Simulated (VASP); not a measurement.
# LaGaO3 (Pm-3m) in VASP: further runs

The runs below take LaGaO3 through single point, relaxation of cell and atoms, with PBEsol.

Everything below comes from runs of VASP 6.6.1. Logs are shortened: lines on timing, memory, paths and dates and some standing lists are left out, and cuts for length are marked.

## (1) The cell of the first run

The structure is cubic, space group Pm-3m (No. 221). The conventional cell has a = 3.852 Å, b = 3.852 Å, c = 3.852 Å, α = 90.00°, β = 90.00°, γ = 90.00°. Within 3.6 Å of La (site symmetry m-3m) lie 12 O at 2.72 Å and 8 Ga at 3.34 Å. Within 2.6 Å of Ga (site symmetry m-3m) lie 6 O at 1.93 Å. O (site symmetry 4/mmm) has 2 Ga at 1.93 Å within 2.6 Å.

## (2) Single point, PBEsol

INCAR reads:

```
SYSTEM = LaGaO3
  PREC = Accurate
  ENCUT = 520
  EDIFF = 1E-6
  ISMEAR = 0
  SIGMA = 0.01
  LREAL = .FALSE.
  LASPH = .TRUE.
  NELM = 100
  ALGO = Normal
  ISIF = 2
  LWAVE = .FALSE.
  LCHARG = .FALSE.
  GGA = PS
  NBANDS = 29
```

KPOINTS reads:

```
regular mesh
0
G
  6 6 6
  0 0 0
```

POSCAR reads:

```
LaGaO3
1.0
    3.8517546930      0.0000000000      0.0000000000
    0.0000000000      3.8517546930      0.0000000000
    0.0000000000      0.0000000000      3.8517546930
La Ga O
1 1 3
Direct
    0.5000000000      0.5000000000      0.5000000000
    0.0000000000      0.0000000000      0.0000000000
    0.0000000000      0.5000000000      0.0000000000
    0.0000000000      0.0000000000      0.5000000000
    0.5000000000      0.0000000000      0.0000000000
```

Potentials or basis: VASP PAW PBE potentials, release 64 (La, Ga_d, O).

Command:

```bash
> cat potpaw_PBE.64/La/POTCAR potpaw_PBE.64/Ga_d/POTCAR potpaw_PBE.64/O/POTCAR > POTCAR
> mpirun -np 1 vasp_std > vasp.out
```

OUTCAR:

```text
SYSTEM = LaGaO3
   PREC = Accurate
   ENCUT = 520
   EDIFF = 1E-6
   ISMEAR = 0
   LREAL = .FALSE.
   LASPH = .TRUE.
   NELM = 100
   ISIF = 2
   GGA = PS

 ion  position               nearest neighbor table
   1  0.500  0.500  0.500-   3 2.72   4 2.72   5 2.72   3 2.72   5 2.72   4 2.72   5 2.72   5 2.72
                             3 2.72   4 2.72   3 2.72   4 2.72
   2  0.000  0.000  0.000-   3 1.93   4 1.93   5 1.93   4 1.93   3 1.93   5 1.93
   3  0.000  0.500  0.000-   2 1.93   2 1.93   1 2.72   1 2.72   1 2.72   1 2.72
   4  0.000  0.000  0.500-   2 1.93   2 1.93   1 2.72   1 2.72   1 2.72   1 2.72
   5  0.500  0.000  0.000-   2 1.93   2 1.93   1 2.72   1 2.72   1 2.72   1 2.72

  LATTYP: Found a simple cubic cell.
 ALAT       =     3.8517546930

  Lattice vectors:

 A1 = (   3.8517546930,   0.0000000000,   0.0000000000)
 A2 = (   0.0000000000,   3.8517546930,   0.0000000000)
 A3 = (   0.0000000000,   0.0000000000,   3.8517546930)

Analysis of symmetry for initial positions (statically):
=====================================================================
 Subroutine PRICEL returns:
 Original cell was already a primitive cell.

 Routine SETGRP: Setting up the symmetry group for a
 simple cubic supercell.

 Subroutine GETGRP returns: Found 48 space group operations
 (whereof 48 operations were pure point group operations)
 out of a pool of 48 trial point group operations.

The static configuration has the point symmetry O_h .

Analysis of symmetry for dynamics (positions and initial velocities):
=====================================================================
 Subroutine PRICEL returns:
 Original cell was already a primitive cell.

 Routine SETGRP: Setting up the symmetry group for a
 simple cubic supercell.

 Subroutine GETGRP returns: Found 48 space group operations
 (whereof 48 operations were pure point group operations)
 out of a pool of 48 trial point group operations.

The dynamic configuration has the point symmetry O_h .

 Subroutine INISYM returns: Found 48 space group operations
 (whereof 48 operations are pure point group operations),
 and found     1 'primitive' translations

----------------------------------------------------------------------------------------

                                     Primitive cell

  volume of cell :      57.1447

  direct lattice vectors                    reciprocal lattice vectors
     3.851754693  0.000000000  0.000000000     0.259621933  0.000000000  0.000000000
     0.000000000  3.851754693  0.000000000     0.000000000  0.259621933  0.000000000
     0.000000000  0.000000000  3.851754693     0.000000000  0.000000000  0.259621933

  length of vectors
     3.851754693  3.851754693  3.851754693     0.259621933  0.259621933  0.259621933

  position of ions in fractional coordinates (direct lattice)
     0.500000000  0.500000000  0.500000000
     0.000000000  0.000000000  0.000000000
     0.000000000  0.500000000  0.000000000
     0.000000000  0.000000000  0.500000000
     0.500000000  0.000000000  0.000000000

  ion indices of the primitive-cell ions
   primitive index   ion index
                 1           1
                 2           2
                 3           3
                 4           4
                 5           5

----------------------------------------------------------------------------------------

 KPOINTS: regular mesh

Automatic generation of k-mesh.
 Grid dimensions read from file:
 generate k-points for:    6    6    6

 Generating k-lattice:

  Cartesian coordinates                     Fractional coordinates (reciprocal lattice)
     0.043270322  0.000000000  0.000000000     0.166666667  0.000000000  0.000000000
     0.000000000  0.043270322  0.000000000     0.000000000  0.166666667  0.000000000
     0.000000000  0.000000000  0.043270322     0.000000000  0.000000000  0.166666667

  Length of vectors
     0.043270322  0.043270322  0.043270322

  Shift w.r.t. Gamma in fractional coordinates (k-lattice)
     0.000000000  0.000000000  0.000000000

 Subroutine IBZKPT returns following result:
 ===========================================

 Found     20 irreducible k-points:

 Following reciprocal coordinates:
            Coordinates               Weight
  0.000000  0.000000  0.000000      1.000000
  0.166667  0.000000  0.000000      6.000000
  0.333333  0.000000  0.000000      6.000000
  0.500000  0.000000  0.000000      3.000000
  0.166667  0.166667  0.000000     12.000000
  0.333333  0.166667  0.000000     24.000000
[... 12 lines left out ...]
  0.500000  0.500000  0.333333      6.000000
  0.500000  0.500000  0.500000      1.000000
   k-points           NKPTS =     20   k-points in BZ     NKDIM =     20   number of bands    NBANDS=     29
   number of dos      NEDOS =    301   number of ions     NIONS =      5
   total plane-waves  NPLWV =  27000
   dimension x,y,z NGX =    30 NGY =   30 NGZ =   30
   dimension x,y,z NGXF=    60 NGYF=   60 NGZF=   60
   ions per type =               1   1   3
   NGX,Y,Z   is equivalent  to a cutoff of  12.95, 12.95, 12.95 a.u.
   NGXF,Y,Z  is equivalent  to a cutoff of  25.90, 25.90, 25.90 a.u.
 SYSTEM =  LaGaO3
   PREC   = accura    normal or accurate (medium, high low for compatibility)
   ISTART =      0    job   : 0-new  1-cont  2-samecut
   ICHARG =      2    charge: 1-file 2-atom 10-const
   ISPIN  =      1    spin polarized calculation?
   LNONCOLLINEAR =      F non collinear calculations
   LSORBIT =      F    spin-orbit coupling
   LASPH  =      T    aspherical Exc in radial PAW
   ENCUT  =  520.0 eV  38.22 Ry    6.18 a.u.   7.16  7.16  7.16*2*pi/ulx,y,z
   NELM   =    100;   NELMIN=  2; NELMDL= -5     # of ELM steps
   EDIFF  = 0.1E-05   stopping-criterion for ELM
   LREAL  =      F    real-space projection
   EDIFFG = 0.1E-04   stopping-criterion for IOM
   NSW    =      0    number of steps for IOM
   IBRION =     -1    ionic relax: 0-MD 1-quasi-New 2-CG
   NFREE  =      0    steps in history (QN), initial steepest desc. (CG)
   ISIF   =      2    stress and relaxation
   ISYM   =      2    0-nonsym 1-usesym 2-fastsym
   POTIM  = 0.5000    time-step for ionic-motion
   TEBEG  =    0.0;   TEEND  =   0.0 temperature during run
   PSTRESS=    0.0 pullay stress
   NELECT =      42.0000    total number of electrons
   NUPDOWN=      -1.0000    fix difference up-down
   EMIN   =  10.00;   EMAX   =-10.00  energy-range for DOS
   EFERMI =   0.00;   METHOD = LEGACY
   ISMEAR =     0;   SIGMA  =   0.01  broadening in eV -4-tet -1-fermi 0-gaus
   EFERMI_NEDOS =   21; number of points for ismear=-14 and -15
   IALGO  =     38    algorithm
   IMIX   =      4    mixing-type and parameters
     AMIX     =   0.40;   BMIX     =  1.00
     AMIX_MAG =   1.60;   BMIX_MAG =  1.00
  volume/ion in A,a.u.               =      11.43        77.13
  Fermi-wavevector in a.u.,A,eV,Ry     =   1.477404  2.791889 29.697749  2.182723
  Thomas-Fermi vector in A             =   2.591812
   LORBIT       =      0    0 simple, 1 ext, 2 COOP (PROOUT), +10 PAW based schemes
   GGA     = PS    functional components
   LHFCALC =     F    Hartree Fock is set to
   AEXX    =    0.0000 exact exchange contribution
   IVDW    =     0    specifies the selected vdW correction
   LEPSILON=     F    determine dielectric tensor
   LRPA    =     F    only Hartree local field effects (RPA)
 non-spin polarized calculation
 Gauss-broadening in eV      SIGMA  =   0.01
  energy-cutoff  :      520.00
  volume of cell :       57.14
 maximum number of plane-waves:      1568
 NGX is ok and might be reduce to    30
   NGX = 15   NGY = 15   NGZ = 15

 number of electron      42.0000024 magnetization

 Free energy of the ion-electron system (eV)
  ---------------------------------------------------
  ext. energy  EPLUGINS =         0.00000000
  ---------------------------------------------------
  free energy    TOTEN  =       -37.90704389 eV

  energy without entropy =      -37.90704389  energy(sigma->0) =      -37.90704389

 E-fermi :   7.3028     XC(G=0): -12.2513

 val. band max:        7.1643050310   @ k =   0.5000   0.5000   0.5000
 cond. band min:      10.4901153928   @ k =   0.0000   0.0000   0.0000
 fundamental gap:      3.3258103618
 Fermi energy:         7.3028112930

 k-point     1 :       0.0000    0.0000    0.0000
  band No.  band energies     occupation
      1     -23.3888      2.00000
      2     -10.9586      2.00000
      3      -9.4197      2.00000
      4      -9.4197      2.00000
      5      -6.9479      2.00000
      6      -6.9479      2.00000
[... 21 lines left out ...]
     28      11.8544      0.00000
     29      12.0625      0.00000

 k-point     2 :       0.1667    0.0000    0.0000
  band No.  band energies     occupation
      1     -23.3698      2.00000
      2     -11.0107      2.00000
      3      -9.5204      2.00000
      4      -9.4075      2.00000
      5      -6.9193      2.00000
      6      -6.9193      2.00000
[... 21 lines left out ...]
     28      11.9802      0.00000
     29      11.9807      0.00000

 k-point     3 :       0.3333    0.0000    0.0000
  band No.  band energies     occupation
      1     -23.3314      2.00000
      2     -11.1913      2.00000
      3      -9.5315      2.00000
      4      -9.3834      2.00000
      5      -6.8615      2.00000
      6      -6.8615      2.00000
[... 21 lines left out ...]
     28      11.9423      0.00000
     29      12.6681      0.00000

 k-point     4 :       0.5000    0.0000    0.0000
  band No.  band energies     occupation
      1     -23.3120      2.00000
      2     -11.3060      2.00000
      3      -9.4668      2.00000
      4      -9.3713      2.00000
      5      -6.8324      2.00000
      6      -6.8324      2.00000
[... 21 lines left out ...]
     28      11.9341      0.00000
     29      13.1356      0.00000

 k-point     5 :       0.1667    0.1667    0.0000
  band No.  band energies     occupation
      1     -23.3516      2.00000
      2     -11.0033      2.00000
      3      -9.6159      2.00000
      4      -9.4268      2.00000
      5      -6.8881      2.00000
      6      -6.8390      2.00000
[... 21 lines left out ...]
     28      11.9330      0.00000
     29      12.2002      0.00000
[... 382 lines left out ...]
     28      12.0125      0.00000
     29      13.4561      0.00000

 k-point    18 :       0.5000    0.3333    0.3333
  band No.  band energies     occupation
      1     -23.2208      2.00000
      2     -10.1398      2.00000
      3      -9.7660      2.00000
      4      -9.4664      2.00000
      5      -7.3774      2.00000
      6      -7.0377      2.00000
[... 21 lines left out ...]
     28      11.9633      0.00000
     29      13.2706      0.00000

 k-point    19 :       0.5000    0.5000    0.3333
  band No.  band energies     occupation
      1     -23.2063      2.00000
      2      -9.6994      2.00000
      3      -9.6994      2.00000
      4      -9.6564      2.00000
      5      -7.3490      2.00000
      6      -7.2300      2.00000
[... 21 lines left out ...]
     28      11.9105      0.00000
     29      12.7632      0.00000

 k-point    20 :       0.5000    0.5000    0.5000
  band No.  band energies     occupation
      1     -23.1924      2.00000
      2      -9.4971      2.00000
      3      -9.4971      2.00000
      4      -9.4971      2.00000
      5      -7.5430      2.00000
      6      -7.5430      2.00000
[... 21 lines left out ...]
     28      11.9978      0.00000
     29      12.3576      0.00000

------------------------ aborting loop because EDIFF is reached ----------------------------------------

  FORCE on cell =-STRESS in cart. coord.  units (eV):
  Direction    XX          YY          ZZ          XY          YZ          ZX
  --------------------------------------------------------------------------------------
  -------------------------------------------------------------------------------------
  Total        0.8055075      0.8055075      0.8055075      0.0000000      0.0000000     -0.0000000
  in kB       22.5841781     22.5841781     22.5841781      0.0000000      0.0000000     -0.0000000
  external PRESSURE =      22.5841781 kB  Pullay stress =       0.0000000 kB

 VOLUME and BASIS-vectors are now :
 -----------------------------------------------------------------------------
  energy-cutoff  :      520.00
  volume of cell :       57.14
      direct lattice vectors                 reciprocal lattice vectors
     3.851754693  0.000000000  0.000000000     0.259621933  0.000000000  0.000000000
     0.000000000  3.851754693  0.000000000     0.000000000  0.259621933  0.000000000
     0.000000000  0.000000000  3.851754693     0.000000000  0.000000000  0.259621933

 POSITION                                       TOTAL-FORCE (eV/Angst)
 -----------------------------------------------------------------------------------
      1.92588      1.92588      1.92588         0.000000      0.000000      0.000000
      0.00000      0.00000      0.00000         0.000000      0.000000      0.000000
      0.00000      1.92588      0.00000         0.000000      0.000000      0.000000
      0.00000      0.00000      1.92588         0.000000      0.000000      0.000000
      1.92588      0.00000      0.00000         0.000000      0.000000      0.000000
 -----------------------------------------------------------------------------------
    total drift:                                0.000000     -0.000000      0.000000

  FREE ENERGIE OF THE ION-ELECTRON SYSTEM (eV)
  ---------------------------------------------------
  free  energy   TOTEN  =       -37.9070438858 eV

  energy  without entropy=      -37.9070438858  energy(sigma->0) =      -37.90704389
```

It took 24 s on 1 thread of Intel Xeon 6975P-C (Granite Rapids), shared host; peak memory 0.2 GiB.

Results:

```yaml
Free_energy: -37.9070 eV
Pressure: 2.3 GPa
Band_gap_on_the_k_mesh: 3.33 eV (least direct gap 3.57 eV)
```

Caveat: the PAW data sets were made with another functional, which shifts forces and pressure a little; spin-orbit coupling is left out, which moves the levels of the heavy elements. A k mesh can miss the band edges.

[end of part 1 of 2]
